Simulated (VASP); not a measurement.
# CaMg2 (P6_3/mmc) in VASP: notebook

The runs below take CaMg2 through single point, relaxation of volume and atoms at fixed shape, with PBEsol.

Program: VASP 6.6.1. These are calculated values, not measurements. Logs are shortened: lines on timing, memory, paths and dates and some standing lists are left out, and cuts for length are marked.

### 1 The cell of the first run

The structure is hexagonal, space group P6_3/mmc (No. 194). The conventional cell has a = 3.439 Å, b = 3.439 Å, c = 16.657 Å, α = 90.00°, β = 90.00°, γ = 120.00°. Within 4.5 Å of Ca (site symmetry -6m2) lie 6 Ca at 3.44 Å and 6 Mg at 3.50 Å. Mg (site symmetry 3m) has 9 Mg at 3.25 to 3.44 Å and 3 Ca at 3.50 Å within 4.3 Å.

### 2 Single point, PBEsol

Input file INCAR:

```
SYSTEM = CaMg2
PREC     = Accurate       ! precision mode
ENCUT    = 520            ! plane-wave cutoff, eV
EDIFF    = 1E-6           ! SCF threshold, eV
ISMEAR   = -1             ! smearing method
SIGMA    = 0.1            ! smearing width, eV
LREAL    = .False.        ! projectors in reciprocal space
LASPH    = .True.         ! aspherical terms in the spheres
NELM     = 80             ! most SCF steps
ALGO     = Normal         ! electronic algorithm
ISIF     = 2              ! what is computed and relaxed
LWAVE    = .False.        ! write WAVECAR
LCHARG   = .False.        ! write CHGCAR
GGA      = PS             ! functional
NBANDS   = 23             ! bands
```

Input file KPOINTS:

```
Automatic mesh
0
Gamma
  6 6 1
  0 0 0
```

Input file POSCAR:

```
CaMg2
1.0
    3.4391441663      0.0000000000      0.0000000000
   -1.7195720832      2.9783862153      0.0000000000
    0.0000000000      0.0000000000     16.6573663715
Ca Mg
2 4
Direct
    0.3333333333      0.6666666667      0.7500000000
    0.6666666667      0.3333333333      0.2500000000
    0.6666666667      0.3333333333      0.5771420603
    0.6666666667      0.3333333333      0.9228579397
    0.3333333333      0.6666666667      0.0771420603
    0.3333333333      0.6666666667      0.4228579397
```

Potentials or basis: VASP PAW PBE potentials, release 64 (Ca_sv, Mg).

Command:

```bash
cat potpaw_PBE.64/Ca_sv/POTCAR potpaw_PBE.64/Mg/POTCAR > POTCAR
mpirun -np 1 vasp_std > vasp.out
```

OUTCAR:

```text
SYSTEM = CaMg2
   PREC = Accurate
   ENCUT = 520
   EDIFF = 1E-6
   ISMEAR = -1
   LREAL = .False.
   LASPH = .True.
   NELM = 80
   ISIF = 2
   GGA = PS

 ion  position               nearest neighbor table
   1  0.333  0.667  0.750-
   2  0.667  0.333  0.250-
   3  0.667  0.333  0.577-   6 3.25   6 3.25   6 3.25
   4  0.667  0.333  0.923-   5 3.25   5 3.25   5 3.25
   5  0.333  0.667  0.077-   4 3.25   4 3.25   4 3.25
   6  0.333  0.667  0.423-   3 3.25   3 3.25   3 3.25

  LATTYP: Found a hexagonal cell.
 ALAT       =     3.4391441663
 C/A-ratio  =     4.8434626657

  Lattice vectors:

 A1 = (   3.4391441663,   0.0000000000,   0.0000000000)
 A2 = (  -1.7195720832,   2.9783862153,   0.0000000000)
 A3 = (   0.0000000000,   0.0000000000,  16.6573663715)

Analysis of symmetry for initial positions (statically):
=====================================================================
 Subroutine PRICEL returns:
 Original cell was already a primitive cell.

 Routine SETGRP: Setting up the symmetry group for a
 hexagonal supercell.

 Subroutine GETGRP returns: Found 24 space group operations
 (whereof 12 operations were pure point group operations)
 out of a pool of 24 trial point group operations.

The static configuration has the point symmetry D_3d.
 The point group associated with its full space group is D_6h.

Analysis of symmetry for dynamics (positions and initial velocities):
=====================================================================
 Subroutine PRICEL returns:
 Original cell was already a primitive cell.

 Routine SETGRP: Setting up the symmetry group for a
 hexagonal supercell.

 Subroutine GETGRP returns: Found 24 space group operations
 (whereof 12 operations were pure point group operations)
 out of a pool of 24 trial point group operations.

The dynamic configuration has the point symmetry D_3d.
 The point group associated with its full space group is D_6h.

 Subroutine INISYM returns: Found 24 space group operations
 (whereof 12 operations are pure point group operations),
 and found     1 'primitive' translations

----------------------------------------------------------------------------------------

                                     Primitive cell

  volume of cell :     170.6231

  direct lattice vectors                    reciprocal lattice vectors
     3.439144166  0.000000000  0.000000000     0.290770015  0.167876146  0.000000000
    -1.719572083  2.978386215  0.000000000     0.000000000  0.335752293  0.000000000
     0.000000000  0.000000000 16.657366372     0.000000000  0.000000000  0.060033500

  length of vectors
     3.439144166  3.439144166 16.657366372     0.335752293  0.335752293  0.060033500

  position of ions in fractional coordinates (direct lattice)
     0.333333333  0.666666667  0.750000000
     0.666666667  0.333333333  0.250000000
     0.666666667  0.333333333  0.577142060
     0.666666667  0.333333333  0.922857940
     0.333333333  0.666666667  0.077142060
     0.333333333  0.666666667  0.422857940

  ion indices of the primitive-cell ions
   primitive index   ion index
                 1           1
                 2           2
                 3           3
                 4           4
                 5           5
                 6           6

----------------------------------------------------------------------------------------

 KPOINTS: Automatic mesh

Automatic generation of k-mesh.
 Grid dimensions read from file:
 generate k-points for:    6    6    1

 Generating k-lattice:

  Cartesian coordinates                     Fractional coordinates (reciprocal lattice)
     0.048461669  0.027979358  0.000000000     0.166666667  0.000000000  0.000000000
     0.000000000  0.055958715  0.000000000     0.000000000  0.166666667  0.000000000
     0.000000000  0.000000000  0.060033500     0.000000000  0.000000000  1.000000000

  Length of vectors
     0.055958715  0.055958715  0.060033500

  Shift w.r.t. Gamma in fractional coordinates (k-lattice)
     0.000000000  0.000000000  0.000000000

 Subroutine IBZKPT returns following result:
 ===========================================

 Found      7 irreducible k-points:

 Following reciprocal coordinates:
            Coordinates               Weight
  0.000000  0.000000  0.000000      1.000000
  0.166667  0.000000  0.000000      6.000000
  0.333333  0.000000  0.000000      6.000000
  0.500000  0.000000  0.000000      3.000000
  0.166667  0.166667  0.000000      6.000000
  0.333333  0.166667  0.000000     12.000000
  0.333333  0.333333  0.000000      2.000000
   k-points           NKPTS =      7   k-points in BZ     NKDIM =      7   number of bands    NBANDS=     23
   number of dos      NEDOS =    301   number of ions     NIONS =      6
   total plane-waves  NPLWV =  98784
   dimension x,y,z NGX =    28 NGY =   28 NGZ =  126
   dimension x,y,z NGXF=    56 NGYF=   56 NGZF=  252
   ions per type =               2   4
   NGX,Y,Z   is equivalent  to a cutoff of  13.54, 13.54, 12.58 a.u.
   NGXF,Y,Z  is equivalent  to a cutoff of  27.07, 27.07, 25.15 a.u.
 SYSTEM =  CaMg2
   PREC   = accura    normal or accurate (medium, high low for compatibility)
   ISTART =      0    job   : 0-new  1-cont  2-samecut
   ICHARG =      2    charge: 1-file 2-atom 10-const
   ISPIN  =      1    spin polarized calculation?
   LNONCOLLINEAR =      F non collinear calculations
   LSORBIT =      F    spin-orbit coupling
   LASPH  =      T    aspherical Exc in radial PAW
   ENCUT  =  520.0 eV  38.22 Ry    6.18 a.u.   6.39  6.39 30.97*2*pi/ulx,y,z
   NELM   =     80;   NELMIN=  2; NELMDL= -5     # of ELM steps
   EDIFF  = 0.1E-05   stopping-criterion for ELM
   LREAL  =      F    real-space projection
   EDIFFG = 0.1E-04   stopping-criterion for IOM
   NSW    =      0    number of steps for IOM
   IBRION =     -1    ionic relax: 0-MD 1-quasi-New 2-CG
   NFREE  =      0    steps in history (QN), initial steepest desc. (CG)
   ISIF   =      2    stress and relaxation
   ISYM   =      2    0-nonsym 1-usesym 2-fastsym
   POTIM  = 0.5000    time-step for ionic-motion
   TEBEG  =    0.0;   TEEND  =   0.0 temperature during run
   PSTRESS=    0.0 pullay stress
   NELECT =      28.0000    total number of electrons
   NUPDOWN=      -1.0000    fix difference up-down
   EMIN   =  10.00;   EMAX   =-10.00  energy-range for DOS
   EFERMI =   0.00;   METHOD = LEGACY
   ISMEAR =    -1;   SIGMA  =   0.10  broadening in eV -4-tet -1-fermi 0-gaus
   EFERMI_NEDOS =   21; number of points for ismear=-14 and -15
   IALGO  =     38    algorithm
   IMIX   =      4    mixing-type and parameters
     AMIX     =   0.40;   BMIX     =  1.00
     AMIX_MAG =   1.60;   BMIX_MAG =  1.00
  volume/ion in A,a.u.               =      28.44       191.90
  Fermi-wavevector in a.u.,A,eV,Ry     =   0.896289  1.693741 10.930032  0.803335
  Thomas-Fermi vector in A             =   2.018729
   LORBIT       =      0    0 simple, 1 ext, 2 COOP (PROOUT), +10 PAW based schemes
   GGA     = PS    functional components
   LHFCALC =     F    Hartree Fock is set to
   AEXX    =    0.0000 exact exchange contribution
   IVDW    =     0    specifies the selected vdW correction
   LEPSILON=     F    determine dielectric tensor
   LRPA    =     F    only Hartree local field effects (RPA)
 non-spin polarized calculation
  energy-cutoff  :      520.00
  volume of cell :      170.62
 maximum number of plane-waves:      4635
 NGX is ok and might be reduce to    28
   NGX = 13   NGY = 13   NGZ = 61

 number of electron      27.9999999 magnetization

 Free energy of the ion-electron system (eV)
  ---------------------------------------------------
  ext. energy  EPLUGINS =         0.00000000
  ---------------------------------------------------
  free energy    TOTEN  =       -10.56541694 eV

  energy without entropy =      -10.34848626  energy(sigma->0) =      -10.45695160

 E-fermi :   2.2586     XC(G=0):  -8.3214

 val. band max:        2.2052610487   @ k =   0.1667   0.1667   0.0000
 cond. band min:       2.2858620440   @ k =   0.5000   0.0000   0.0000
 fundamental gap:      0.0806009953
 Fermi energy:         2.2586485030

 k-point     1 :       0.0000    0.0000    0.0000
  band No.  band energies     occupation
      1     -38.9631      2.00000
      2     -38.9631      2.00000
      3     -20.0294      2.00000
      4     -20.0294      2.00000
      5     -19.9002      2.00000
      6     -19.9002      2.00000
[... 15 lines left out ...]
     22       5.5864      0.00000
     23       6.6901      0.00000

 k-point     2 :       0.1667    0.0000    0.0000
  band No.  band energies     occupation
      1     -38.9506      2.00000
      2     -38.9506      2.00000
      3     -20.0135      2.00000
      4     -20.0135      2.00000
      5     -20.0008      2.00000
      6     -20.0008      2.00000
[... 15 lines left out ...]
     22       5.8189      0.00000
     23       6.1767      0.00000

 k-point     3 :       0.3333    0.0000    0.0000
  band No.  band energies     occupation
      1     -38.9255      2.00000
      2     -38.9255      2.00000
      3     -20.1965      2.00000
      4     -20.1965      2.00000
      5     -19.9817      2.00000
      6     -19.9816      2.00000
[... 15 lines left out ...]
     22       5.3723      0.00000
     23       6.0817      0.00000

 k-point     4 :       0.5000    0.0000    0.0000
  band No.  band energies     occupation
      1     -38.9129      2.00000
      2     -38.9129      2.00000
      3     -20.2917      2.00000
      4     -20.2916      2.00000
      5     -19.9899      2.00000
      6     -19.9899      2.00000
[... 15 lines left out ...]
     22       4.6342      0.00000
     23       5.9030      0.00000

 k-point     5 :       0.1667    0.1667    0.0000
  band No.  band energies     occupation
      1     -38.9318      2.00000
      2     -38.9318      2.00000
      3     -20.1293      2.00000
      4     -20.1293      2.00000
      5     -19.9896      2.00000
      6     -19.9896      2.00000
[... 15 lines left out ...]
     22       5.8375      0.00000
     23       5.9607      0.00000

 k-point     6 :       0.3333    0.1667    0.0000
  band No.  band energies     occupation
      1     -38.9129      2.00000
      2     -38.9129      2.00000
      3     -20.2418      2.00000
      4     -20.2418      2.00000
      5     -20.0423      2.00000
      6     -20.0423      2.00000
[... 15 lines left out ...]
     22       4.6365      0.00000
     23       4.8226      0.00000

 k-point     7 :       0.3333    0.3333    0.0000
  band No.  band energies     occupation
      1     -38.9066      2.00000
      2     -38.9066      2.00000
      3     -20.1735      2.00000
      4     -20.1735      2.00000
      5     -20.1717      2.00000
      6     -20.1717      2.00000
[... 15 lines left out ...]
     22       4.4615      0.00000
     23       4.4941      0.00000

------------------------ aborting loop because EDIFF is reached ----------------------------------------

  FORCE on cell =-STRESS in cart. coord.  units (eV):
  Direction    XX          YY          ZZ          XY          YZ          ZX
  --------------------------------------------------------------------------------------
  -------------------------------------------------------------------------------------
  Total        0.5231976      0.5231976     -1.0933129     -0.0000000      0.0000000      0.0000000
  in kB        4.9129076      4.9129076    -10.2663794     -0.0000000      0.0000000      0.0000000
  external PRESSURE =      -0.1468547 kB  Pullay stress =       0.0000000 kB

 VOLUME and BASIS-vectors are now :
 -----------------------------------------------------------------------------
  energy-cutoff  :      520.00
  volume of cell :      170.62
      direct lattice vectors                 reciprocal lattice vectors
     3.439144166  0.000000000  0.000000000     0.290770015  0.167876146  0.000000000
    -1.719572083  2.978386215  0.000000000     0.000000000  0.335752293  0.000000000
     0.000000000  0.000000000 16.657366372     0.000000000  0.000000000  0.060033500

 POSITION                                       TOTAL-FORCE (eV/Angst)
 -----------------------------------------------------------------------------------
     -0.00000      1.98559     12.49302         0.000000      0.000000      0.000000
      1.71957      0.99280      4.16434        -0.000000      0.000000      0.000000
      1.71957      0.99280      9.61367        -0.000000      0.000000     -0.001682
      1.71957      0.99280     15.37238        -0.000000      0.000000      0.001682
     -0.00000      1.98559      1.28498        -0.000000     -0.000000     -0.001682
     -0.00000      1.98559      7.04370        -0.000000     -0.000000      0.001682
 -----------------------------------------------------------------------------------
    total drift:                               -0.000000      0.000000     -0.000000

  FREE ENERGIE OF THE ION-ELECTRON SYSTEM (eV)
  ---------------------------------------------------
  free  energy   TOTEN  =       -10.5654169403 eV

  energy  without entropy=      -10.3484862579  energy(sigma->0) =      -10.45695160
```

It took 38 s on 1 thread of Intel Xeon Platinum 8375C at 2.90GHz (Ice Lake), shared host; peak memory 0.3 GiB.

Results:

```
Free energy            : -10.5654 eV
Pressure               : 0.0 GPa
Band gap on the k mesh : zero (bands 14 and 15 overlap by 0.86 eV)
```

Levels at points of the mesh, in eV from the Fermi level:
```tsv
k point	band 12	band 13	band 14	band 15	band 16	band 17
(0.00, 0.00, 0.00)	-3.50	-3.09	-1.04	-0.78	0.82	2.87
(0.50, 0.00, 0.00)	-1.57	-0.87	-0.48	-0.39	-0.07	0.03
```

Caveat: the k points lie up to 0.38 Å⁻¹ apart, too coarse for converged energies and pressures of a metal; the PAW data sets were made with another functional, which shifts forces and pressure a little.

### 3 Relaxation of volume and atoms at fixed shape, PBEsol

This run uses another cell than the first one, of 29.17 Å³/atom.

Input file INCAR:

```
SYSTEM = CaMg2
ALGO = Normal
EDIFF = 1E-6
EDIFFG = -0.01
ENCUT = 600
GGA = PS
IBRION = 2
ISIF = 8
ISMEAR = -1
LASPH = .True.
LCHARG = .False.
LREAL = .False.
LWAVE = .False.
NELM = 80
NSW = 80
PREC = Accurate
SIGMA = 0.1
```

Input file KPOINTS:

```
k-points
0
Gamma
  6 6 1
  0 0 0
```

Input file POSCAR:

```
CaMg2
1.0
    3.4682880000      0.0000000000      0.0000000000
   -1.7341440000      3.0036250000      0.0000000000
    0.0000000000      0.0000000000     16.7985220000
Ca Mg
2 4
Direct
    0.3333333333      0.6666666667      0.7500000000
    0.6666666667      0.3333333333      0.2500000000
    0.6666666667      0.3333333333      0.5790620000
    0.6666666667      0.3333333333      0.9209380000
    0.3333333333      0.6666666667      0.0790620000
    0.3333333333      0.6666666667      0.4209380000
```

Potentials or basis: VASP PAW PBE potentials, release 64 (Ca_sv, Mg).

Command:

```bash
cat potpaw_PBE.64/Ca_sv/POTCAR potpaw_PBE.64/Mg/POTCAR > POTCAR
mpirun -np 1 vasp_std > vasp.out
```

It took 2.1 min on 1 thread of Intel Xeon Platinum 8375C at 2.90GHz (Ice Lake), shared host; peak memory 0.33 GiB.

The run converged. Its results:

```
Free energy                           : -10.5663 eV
Relaxed volume                        : 28.42 Å³/atom
Relaxed cell                          : a = 3.438 Å, b = 3.438 Å, c = 16.653 Å, α = 90.00°, β = 90.00°, γ = 120.00°
Space group after relaxing (to 0.1 Å) : P6_3/mmc (No. 194)
Energy gained by relaxing             : 2.5 meV/atom
Ionic steps                           : 6
Pressure after relaxing               : 0.0 GPa
Band gap on the k mesh                : zero (bands 14 and 15 overlap by 0.86 eV)
```

Stress tensor (GPa, compression positive):
```
 0.52  0.00  0.00
 0.00  0.52  0.00
 0.00  0.00 -0.99
```

The path:
| step | energy change (eV) | largest force (eV/Å) | pressure (GPa) | volume (Å³) |
| --- | --- | --- | --- | --- |
| 1 | 0.0000 | 0.0987 | -0.59 | 175.00 |
| 2 | -0.0088 | 0.0891 | -0.23 | 172.29 |
| 3 | -0.0111 | 0.0797 | 0.09 | 170.07 |
| 4 | -0.0126 | 0.0627 | 0.07 | 170.16 |
| 5 | -0.0150 | 0.0113 | 0.03 | 170.43 |
| 6 | -0.0150 | 0.0009 | 0.02 | 170.50 |

Final structure:
```
Ca Mg
1.0
     3.43830    0.00000    0.00000
    -1.71915    2.97766    0.00000
     0.00000    0.00000   16.65329
Ca Mg
2 4
Direct
  0.33333 0.66667 0.75000
  0.66667 0.33333 0.25000
  0.66667 0.33333 0.57710
  0.66667 0.33333 0.92290
  0.33333 0.66667 0.07710
  0.33333 0.66667 0.42290
```

Levels at points of the mesh, in eV from the Fermi level:
```tsv
k point	band 11	band 12	band 13	band 14	band 15	band 16	band 17	band 18
(0.00, 0.00, 0.00)	-4.62	-3.50	-3.09	-1.04	-0.78	0.82	2.87	2.87
(0.50, 0.00, 0.00)	-1.58	-1.57	-0.87	-0.48	-0.39	-0.06	0.03	0.70
```

Caveat: the k points lie up to 0.38 Å⁻¹ apart in the final cell, too coarse for converged energies and pressures of a metal; the PAW data sets were made with another functional, which shifts forces and pressure a little.

The gap in the log of VASP goes by the Fermi energy; the results here count the filled bands.